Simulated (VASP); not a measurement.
**SnI3 under changes of volume**

One of the cells (55.499 Å³/atom); the others are scaled copies at fixed shape and fractional positions:

```
I Sn
1.0
     6.05502    0.00000    0.00000
     0.00000    6.05502    0.00000
     0.00000    0.00000    6.05502
I Sn
3 1
Direct
  0.00000 0.50000 0.00000
  0.00000 0.00000 0.50000
  0.50000 0.00000 0.00000
  0.00000 0.00000 0.00000
```

The cell comes from a database or a generator and needn't be the stable form of this composition.

- Program: VASP 6.6.1
- Functional: PBE
- Potentials or basis: VASP PAW PBE potentials, release 64 (I, Sn_d)
- Cutoff: 520 eV
- k mesh: 5 × 5 × 5
- Occupations: fermi-dirac, width 0.05 eV
- Spin: no spin polarisation

```tsv
volume (Å³/atom)	energy over the lowest point (meV/atom)	pressure (GPa)
51.146	19.45	1.6
52.235	10.48	1.1
53.323	4.45	0.7
55.499	0.00	0.0
56.588	1.10	-0.3
57.676	?	?
```

Problem. What does the run at 57.676 Å³/atom give?

Solution. Energy over the lowest point 4.17 meV/atom; pressure -0.6 GPa.

Worked out: A Birch-Murnaghan fit of order 3 (a polynomial in V^(-2/3)) to the other rows has its minimum at 55.47 Å³/atom with B0 = V·E''(V) = 16.1 GPa and B' = 4.3. It gives 4.12 meV/atom at 57.676 Å³/atom, against the run's 4.17, and -dE/dV = -0.6 GPa, against -0.6.

Energies are extrapolated to zero smearing.

Caveats: an odd number of electrons without spin polarisation forces a metal; a magnetic or distorted state may lie lower.

Time and hardware: 6 timed runs behind this (PBE equation of state; inputs of 4 atoms) took 1.9 to 2.1 min of wall time each (median 2.1 min), on one MPI rank of AMD EPYC 7571. Launch command: `mpirun -np 1 vasp_std > vasp.out`. The hosts were shared, so the times are rough.
